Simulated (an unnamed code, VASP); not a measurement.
# MnSe: VASP beside the unnamed code, part 2 of 2

Wanted: the spread between two codes on one cell, functional and k mesh. Of the first pair: The structure shown is the start of the unnamed-code relaxation below; VASP solves that cell, so the two are compared at the walk's first step.

VASP 6.6.1 and the unnamed code.

So far: Starting point; the unnamed code: relaxation, revPBE.

In doubt: warnings of the run leave room for a lower electronic state (step 2), so energies may not be the lowest and differences between runs may mislead.

### 3. VASP: single point, revPBE, start cell, pair 1

Level of this step: revPBE, spin-polarised from a ferromagnetic start; plane waves and PAW (Se, Mn_pv) (VASP).

The same cell, functional, mesh and smearing now go to VASP, with its own data sets.

Lines of VASP's logs that name or quote its potential files are left out.

The input, INCAR:

```
SYSTEM = MnSe
PREC = Accurate
ENCUT = 400
EDIFF = 1E-06
NELM = 200
ISMEAR = -1
SIGMA = 0.05
LREAL = .FALSE.
ALGO = Normal
GGA = RE
NBANDS = 33
ISPIN = 2
MAGMOM = 0.13 0.13 4.3 4.3
LASPH = .TRUE.
LMAXMIX = 4
LORBIT = 11
LWAVE = .FALSE.
LCHARG = .FALSE.
ISIF = 2
LDIPOL = .TRUE.
IDIPOL = 3
DIPOL = 0.5 0.5 0.315
LVHAR = .TRUE.
GGA_COMPAT = .FALSE.
NELMDL = -8
```

The input, POSCAR:

```
MnSe
1.0
    4.3674040000      0.0000000000      0.0000000000
    0.0000000000      4.3674040000      0.0000000000
    0.0000000000      0.0000000000     30.1580990000
Se Mn
2 2
Direct
    0.0000000000      0.0000000000      0.2621345928
    0.5000000000      0.5000000000      0.3675474041
    0.0000000000      0.5000000000      0.3148409984
    0.5000000000      0.0000000000      0.3148409984
```

The input, KPOINTS:

```
Automatic mesh
0
Gamma
5 5 1
0 0 0
```

PAW data sets: Se and Mn_pv (PBE family, release 64).

Started as:

```console
$ mpirun -np 1 vasp_std
```

Numbers of over 12 decimals in the logs are rounded to 6 here.

The log of the run:

```text
[banner, memory and clock lines left out]
running    1 mpi-ranks, on    1 nodes
 distrk:  each k-point on    1 cores,    1 groups
 distr:  one band on    1 cores,    1 groups

 POSCAR found type information on POSCAR SeMn
 POSCAR found :  2 types and       4 ions
|                                                                             |
|               ----> ADVICE to this user running VASP <----                  |
|                                                                             |
|     You enforced a specific xc type in the INCAR file but a different       |
|     [... a line on the potential file left out ...]
|     I HOPE YOU KNOW WHAT YOU ARE DOING!                                     |
|                                                                             |

 LDA part: xc-table for (Slater+PW92), standard interpolation
 POSCAR, INCAR and KPOINTS ok, starting setup
 FFT: planning ... GRIDC
 FFT: planning ... GRID_SOFT
 FFT: planning ... GRID
 WAVECAR not read
 entering main loop
       N       E                     dE             d eps       ncg     rms          rms(c)
DAV:   1     0.195249959632E+03    0.19525E+03   -0.15737E+04   984   0.667E+02
DAV:   2    -0.661809330331E+01   -0.20187E+03   -0.19283E+03   976   0.199E+02
DAV:   3    -0.262397788390E+02   -0.19622E+02   -0.19094E+02   989   0.553E+01
DAV:   4    -0.268257925343E+02   -0.58601E+00   -0.58483E+00   912   0.107E+01
DAV:   5    -0.268369999950E+02   -0.11207E-01   -0.11199E-01   998   0.152E+00
DAV:   6    -0.268373709656E+02   -0.37097E-03   -0.37093E-03   999   0.300E-01
DAV:   7    -0.268373869620E+02   -0.15996E-04   -0.15996E-04  1088   0.492E-02
DAV:   8    -0.268373875860E+02   -0.62396E-06   -0.62397E-06   864   0.954E-03    0.121E+01
DAV:   9    -0.248231848172E+02    0.20142E+01   -0.13137E+01   916   0.310E+01    0.119E+01
DAV:  10    -0.247872003560E+02    0.35984E-01   -0.17847E+00   874   0.110E+01    0.666E+00
DAV:  11    -0.245301310146E+02    0.25707E+00   -0.15429E-01   910   0.210E+00    0.465E+00
DAV:  12    -0.240676736021E+02    0.46246E+00   -0.22206E-01   839   0.254E+00    0.130E+00
DAV:  13    -0.241793708217E+02   -0.11170E+00   -0.52794E-02   822   0.162E+00    0.557E-01
DAV:  14    -0.242999793749E+02   -0.12061E+00   -0.33461E-02   847   0.699E-01    0.461E-01
[...]
DAV:  28    -0.249656968333E+02   -0.35090E-03   -0.48669E-06   771   0.110E-02    0.232E-03
DAV:  29    -0.249657904843E+02   -0.93651E-04   -0.23529E-06   807   0.719E-03    0.190E-03
DAV:  30    -0.249658386816E+02   -0.48197E-04   -0.18163E-06   746   0.663E-03    0.830E-04
DAV:  31    -0.249658883906E+02   -0.49709E-04   -0.28272E-06   785   0.771E-03    0.693E-04
DAV:  32    -0.249658960670E+02   -0.76764E-05   -0.73558E-07   746   0.415E-03    0.382E-04
DAV:  33    -0.249659015273E+02   -0.54603E-05   -0.15948E-07   583   0.186E-03    0.188E-04
DAV:  34    -0.249659048941E+02   -0.33668E-05   -0.10623E-07   617   0.134E-03    0.111E-04
DAV:  35    -0.249659058371E+02   -0.94295E-06   -0.17556E-08   610   0.508E-04
   1 F= -.24965906E+02 E0= -.24960918E+02  d E =-.997515E-02  mag=     9.9146
```

Parts of OUTCAR (step 3):

```text
ion  position               nearest neighbor table
   1  0.000  0.000  0.262-   3 2.70   4 2.70   3 2.70   4 2.70
   2  0.500  0.500  0.368-   3 2.70   4 2.70   4 2.70   3 2.70
   3  0.000  0.500  0.315-   1 2.70   1 2.70   2 2.70   2 2.70   4 3.09   4 3.09   4 3.09   4 3.09

  LATTYP: Found a simple tetragonal cell.
 ALAT       =     4.3674040000
 C/A-ratio  =     6.9052688966

 Subroutine GETGRP returns: Found 16 space group operations
 (whereof  8 operations were pure point group operations)

The static configuration has the point symmetry C_4v.
 The point group associated with its full space group is D_4h.

 Found      6 irreducible k-points:

   k-points           NKPTS =      6   k-points in BZ     NKDIM =      6   number of bands    NBANDS=     33

   dimension x,y,z NGX =    28 NGY =   28 NGZ =  200
   dimension x,y,z NGXF=    56 NGYF=   56 NGZF=  400

   ENCUT  =  400.0 eV  29.40 Ry    5.42 a.u.   7.12  7.12 49.18*2*pi/ulx,y,z

   NELECT =      38.0000    total number of electrons

 k-points in reciprocal lattice and weights: Automatic mesh
   0.00000000  0.00000000  0.00000000       0.040
   0.20000000  0.00000000  0.00000000       0.160
   0.40000000  0.00000000  0.00000000       0.160
   0.20000000  0.20000000  0.00000000       0.160
   0.40000000  0.20000000  0.00000000       0.320
   0.40000000  0.40000000  0.00000000       0.160

 dipolmoment           0.000000      0.000000      0.000001 electrons x Angstroem

 average (electrostatic) potential at core
       1 -61.6632       2 -61.6632       3 -78.9265       4 -78.9265

 E-fermi :  -3.6749

 spin component 1
 k-point     1 :       0.0000    0.0000    0.0000
  band No.  band energies     occupation
    ...
     20      -5.4614      1.00000
     21      -5.4614      1.00000
     22      -4.1429      0.99991
     23      -3.7179      0.70239
     24      -3.7179      0.70239
     25      -2.0255      0.00000
     26      -0.8488      0.00000
     27      -0.2735      0.00000
     28       1.0632      0.00000
     29       1.2001      0.00000
    ...

 k-point     2 :       0.2000    0.0000    0.0000
  band No.  band energies     occupation
    ...
     20      -6.1351      1.00000
     21      -5.0148      1.00000
     22      -4.1975      0.99997
     23      -4.1760      0.99996
     24      -3.7763      0.88367
     25      -1.4555      0.00000
     26      -0.6262      0.00000
     27       0.5349      0.00000
     28       1.1481      0.00000
     29       1.4356      0.00000
    ...

 k-point     3 :       0.4000    0.0000    0.0000
  band No.  band energies     occupation
    ...
     20      -6.4789      1.00000
     21      -4.4983      1.00000
     22      -4.4325      1.00000
     23      -4.3931      1.00000
     24      -3.9960      0.99837
     25      -0.8511      0.00000
     26      -0.7359      0.00000
     27       1.0982      0.00000
     28       1.8322      0.00000
     29       2.0878      0.00000
    ...

 k-point     4 :       0.2000    0.2000    0.0000
  band No.  band energies     occupation
    ...
     20      -6.0409      1.00000
     21      -5.3825      1.00000
     22      -4.3659      1.00000
     23      -4.3160      1.00000
     24      -4.1915      0.99997
     25      -0.8748      0.00000
     26       0.4199      0.00000
     27       0.6049      0.00000
     28       0.7895      0.00000
     29       1.5611      0.00000
    ...

 k-point     5 :       0.4000    0.2000    0.0000
  band No.  band energies     occupation
    ...
     20      -6.3910      1.00000
     21      -5.0578      1.00000
     22      -4.7981      1.00000
     23      -4.6062      1.00000
     24      -4.5003      1.00000
     25      -0.2592      0.00000
     26      -0.0157      0.00000
     27       0.7975      0.00000
     28       1.0427      0.00000
     29       2.3293      0.00000
    ...

 k-point     6 :       0.4000    0.4000    0.0000
  band No.  band energies     occupation
    ...
     20      -6.4061      1.00000
     21      -5.4510      1.00000
     22      -5.4191      1.00000
     23      -5.2201      1.00000
     24      -5.0730      1.00000
     25      -0.0543      0.00000
     26       0.0157      0.00000
     27       0.5744      0.00000
     28       0.5777      0.00000
     29       2.8636      0.00000
    ...

  Total       -1.3941967     -1.3941967     -3.3534736      0.0000000      0.0000000     -0.0000000
  in kB       -3.8831478     -3.8831478     -9.3401699      0.0000000      0.0000000     -0.0000000
  external PRESSURE =      -5.7021552 kB  Pullay stress =       0.0000000 kB

  energy-cutoff  :      400.00
  volume of cell :      575.24
      direct lattice vectors                 reciprocal lattice vectors
     4.367404000  0.000000000  0.000000000     0.228968971  0.000000000  0.000000000
     0.000000000  4.367404000  0.000000000     0.000000000  0.228968971  0.000000000
     0.000000000  0.000000000 30.158099000     0.000000000  0.000000000  0.033158589

 POSITION                                       TOTAL-FORCE (eV/Angst)
 -----------------------------------------------------------------------------------
      0.00000      0.00000      7.90548         0.000000      0.000000      0.974346
      2.18370      2.18370     11.08453         0.000000     -0.000000     -0.974346
      0.00000      2.18370      9.49501         0.000000     -0.000000      0.000000
      2.18370      0.00000      9.49501        -0.000000      0.000000      0.000000
 -----------------------------------------------------------------------------------
    total drift:                                0.000000      0.000000      0.000419

  FREE ENERGIE OF THE ION-ELECTRON SYSTEM (eV)
  ---------------------------------------------------
  free  energy   TOTEN  =       -24.9659058371 eV

  energy  without entropy=      -24.9559306864  energy(sigma->0) =      -24.96091826

 vacuum level on the upper side and lower side of the slab         1.487         1.487

 total charge
# of ion       s       p       d       tot
------------------------------------------
    1        1.458   2.327   0.022   3.807
    2        1.458   2.327   0.022   3.807
    3        0.242   6.169   4.874  11.285
    4        0.242   6.169   4.874  11.285
--------------------------------------------------
tot          3.401  16.993   9.792  30.185

 magnetization (x)
# of ion       s       p       d       tot
------------------------------------------
    1        0.008   0.099   0.006   0.114
    2        0.008   0.099   0.006   0.114
    3        0.039   0.049   4.275   4.364
    4        0.039   0.049   4.275   4.364
--------------------------------------------------
tot          0.095   0.297   8.563   8.956

[... 6 further parts left out ...]
```

The magnetic state follows from one typed start and may not be the lowest.

### 4. Side by side

Known differences besides the potentials themselves: VASP starts from the moments at which the unnamed code ended; the unnamed code cuts the interaction across the vacuum, VASP repeats the sheet with a dipole correction (LDIPOL); the data sets hold 62 valence electrons in the unnamed code (on its default PAW (the set named soft_2) files) and 38 in VASP; the cutoff is 420 eV in the unnamed code and 400 eV in VASP; the unnamed code makes its cores anew for this functional, VASP keeps those of its PBE data sets. Total energies have different zeros and are not compared.

Forces (eV/Å; atoms numbered as in POSCAR):

```csv
atom,"unnamed code x, y, z","VASP x, y, z"
Se1,"0.000, 0.000, 0.986","0.000, 0.000, 0.974"
Se2,"0.000, 0.000, -0.986","0.000, 0.000, -0.974"
Mn3,"0.000, 0.000, 0.000","0.000, 0.000, 0.000"
Mn4,"0.000, 0.000, 0.000","0.000, 0.000, 0.000"
```

The forces differ by 4.9 meV/Å r.m.s., which is 1.2 % of the r.m.s. force of 0.398 eV/Å (both taken over all components). Moments aren't recorded for both runs of this pair, so they may hold unlike magnetic states. Where the cell holds vacuum, a pressure given here is an average over it and none of the material.

### 5. The unnamed code: relaxation, revPBE

This run makes the geometry at which the two programs are then compared.

The structure compared here is the end of the unnamed-code relaxation.

This is the run of step 2 again, met here at its other cell.

### 6. VASP: single point, revPBE, relaxed cell, pair 2

The same cell, functional, mesh and smearing now go to VASP, with its own data sets.

INCAR is that of step 3.

The input, POSCAR:

```
MnSe
1.0
    4.4763878203      0.0000000000      0.0000000000
    0.0000000000      4.4763878203      0.0000000000
    0.0000000000      0.0000000000     30.1580989558
Se Mn
2 2
Direct
    0.0000000000      0.0000000000      0.2695458853
    0.5000000000      0.5000000000      0.3601360992
    0.0000000000      0.5000000000      0.3148409923
    0.5000000000      0.0000000000      0.3148409923
```

KPOINTS is that of step 3.

Started as:

```console
$ mpirun -np 1 vasp_std
```

The log of the run:

```text
[banner, memory and clock lines left out]
running    1 mpi-ranks, on    1 nodes
[...]
[... a notice as in an earlier step ...]

 LDA part: xc-table for (Slater+PW92), standard interpolation
 POSCAR, INCAR and KPOINTS ok, starting setup
[...]
entering main loop
       N       E                     dE             d eps       ncg     rms          rms(c)
DAV:   1     0.196815524934E+03    0.19682E+03   -0.15579E+04   984   0.660E+02
DAV:   2    -0.659934633817E+01   -0.20341E+03   -0.19400E+03   959   0.199E+02
DAV:   3    -0.263326023866E+02   -0.19733E+02   -0.19328E+02   973   0.551E+01
DAV:   4    -0.269179415733E+02   -0.58534E+00   -0.58374E+00   933   0.107E+01
[...]
DAV:  34    -0.251406224153E+02   -0.46315E-05   -0.13012E-07   639   0.167E-03    0.141E-04
DAV:  35    -0.251406238618E+02   -0.14465E-05   -0.34130E-08   653   0.761E-04    0.972E-05
DAV:  36    -0.251406245303E+02   -0.66858E-06   -0.11154E-08   604   0.389E-04
   1 F= -.25140625E+02 E0= -.25133278E+02  d E =-.146921E-01  mag=     9.8670
```

Parts of OUTCAR (step 6):

```text
  Total       -0.2127384     -0.2127384     -0.2413251      0.0000000      0.0000000     -0.0000000
  in kB       -0.5640233     -0.5640233     -0.6398140      0.0000000      0.0000000     -0.0000000
  external PRESSURE =      -0.5892869 kB  Pullay stress =       0.0000000 kB

 POSITION                                       TOTAL-FORCE (eV/Angst)
 -----------------------------------------------------------------------------------
      0.00000      0.00000      8.12899         0.000000     -0.000000     -0.008410
      2.23819      2.23819     10.86102         0.000000      0.000000      0.008410
      0.00000      2.23819      9.49501         0.000000     -0.000000     -0.000000
      2.23819      0.00000      9.49501         0.000000      0.000000     -0.000000
 -----------------------------------------------------------------------------------
    total drift:                                0.000000      0.000000     -0.000039

  FREE ENERGIE OF THE ION-ELECTRON SYSTEM (eV)
  ---------------------------------------------------
  free  energy   TOTEN  =       -25.1406245303 eV

  energy  without entropy=      -25.1259324468  energy(sigma->0) =      -25.13327849

 magnetization (x)
# of ion       s       p       d       tot
------------------------------------------
    1        0.010   0.099   0.010   0.119
    2        0.010   0.099   0.010   0.119
    3        0.042   0.049   4.246   4.337
    4        0.042   0.049   4.246   4.337
--------------------------------------------------
tot          0.102   0.297   8.513   8.912

[... 1 part as in an earlier step ...]

[... 2 further parts left out ...]
[key lines of the parts left out:]
E-fermi :  -3.5990
```

### 7. Comparison

What differs besides the data sets and the points named for the pairs above, as far as they apply: the data sets hold 62 valence electrons in the unnamed code (on its default PAW (the set named soft_2) files) and 38 in VASP; site moments are counted in spheres of each program's own size. Total energies have different zeros and are not compared.

Both answers:

```csv
quantity,unnamed code,VASP,difference
total moment (μB),9.87,9.87,+0.01
moment on Mn4 (μB),4.30,4.34,-0.04
moment on Mn3 (μB),4.30,4.34,-0.04
moment on Se2 (μB),0.13,0.12,+0.01
moment on Se1 (μB),0.13,0.12,+0.01
```

The largest component of a force difference here is 12 meV/Å. Where the cell holds vacuum, a pressure given here is an average over it and none of the material.

### 8. Results

```
r.m.s. force difference (single point, revPBE, start cell, pair 1)      : 1.2 % of the r.m.s. force
difference in total moment (single point, revPBE, relaxed cell, pair 2) : 0.0057 μB
```

**Reading.** The r.m.s. force difference is 1.2 % of the r.m.s. force (single point, revPBE, start cell, pair 1), within the 3 % picked in this series as the mark of a large difference. The data sets hold unlike numbers of valence electrons (62 in the unnamed code and 38 in VASP), so part of the differences may come from the potentials. Such differences can come from data sets, numerical settings and the points named under the comparisons, not from the functional's error against experiment.

[Lines on the potential files, build, host, timing and source positions are cut from VASP's logs without a mark.]

[Logs are printed without paths, hosts, clocks, repeated set-up lines and the standing remarks that a program may print on its own settings, such as how far it seeks lower states.]

[Hosts, paths, dates, database ids (printed as entryN), source tags and the programs' standing remarks are cut or masked in the printed files.]

[VASP runs that did not converge can be left out without a line of their own.]
